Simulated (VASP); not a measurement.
## SbAs: energy above the lowest point against volume scale, fitted and tested on a withheld row

System: SbAs, 1 Sb and 1 As in the cell, space group R3m. From the study “A VASP study of SbAs (LDA): structure first, properties next”.

Method: LDA; plane waves and PAW (Sb, As) (VASP 6.6.1). Settings shared by all rows: PAW datasets (Sb, As), PAW release LDA 64, 6×6×6 k-mesh, ENCUT 400 eV, ISMEAR 0, SIGMA 0.05 eV. Spin-orbit coupling is left out, and with elements this heavy it would split and shift bands near the Fermi level. The k-sampling is coarse for a metal, so the Fermi level, pressures and the shape of the cell carry errors. No search among competing phases was made, and a listed structure need not be the one stable at ambient conditions. All values are for a static lattice at zero temperature.

Results; the value marked ? is withheld:

```csv
volume scale,energy above the lowest point (meV/atom)
0.94,23.31
0.96,9.99
0.98,2.42
1,0.00
1.02,2.19
1.04,?
1.06,18.54
```

Q: Choose a law, fit it, and give the withheld energy above the lowest point (volume scale = 1.04).

**Law.** Energy against volume follows the Birch–Murnaghan form, which is a polynomial in the Eulerian strain: third order, a cubic in t = (V/1)^(−2/3) − 1. In symbols, E = c0 + c1 t + c2 t² + c3 t³, with energy above the lowest point in meV/atom.

**Fit.** Least squares on 6 rows gives c0 = -5.2514e-4, c1 = 2.2972, c2 = 12954.2 and c3 = 3208.64.

```csv
volume scale,t,computed,fit,computed − fit
0.94,0.042113,23.31,23.310,0.000
0.96,0.027588,9.99,9.990,0.000
0.98,0.01356,2.42,2.420,0.000
1,0,0.00,-0.001,0.001
1.02,-0.013115,2.19,2.190,0.000
1.06,-0.038101,18.54,18.540,0.000
```

The slope vanishes at t = -8.87e-5, so the minimum lies at V = 1 × (1 + t)^(−3/2) = 1.

Shape and fractional positions are held, so this modulus can lie above that of a cell free to relax.

**Prediction.** At volume scale = 1.04, t = -0.025808, so the law predicts 8.513 meV/atom. The computed value is 8.51 meV/atom, within one unit of its last digit of the prediction. The row lies between fitted rows, so this is an interpolation. The miss is of the size of the rounding of the printed values.

Measured cost of this study's runs, whether or not they are used above (VASP, SCF, LDA, SbAs, 2 atoms, k-mesh 6×6×6, cutoff 400 eV): 6 runs, 7.2 to 8.6 s each, on 2 MPI ranks of Intel Xeon Platinum 8488C (Sapphire Rapids), shared host.

[Lines on the potential files, build, host, timing and source positions are cut from VASP's logs without a mark.]

[Logs are printed without paths, hosts, clocks, repeated set-up lines and the standing remarks that a program may print on its own settings, such as how far it seeks lower states.]

[Hosts, paths, dates, database ids (printed as entryN), source tags and the programs' standing remarks are cut or masked in the printed files.]

[A measured line is paired with the nearest computed mode of its activity, which favours agreement.]

[In band tables of VASP the shares of atoms and orbitals are scaled to a sum of 1 inside the atoms' spheres.]
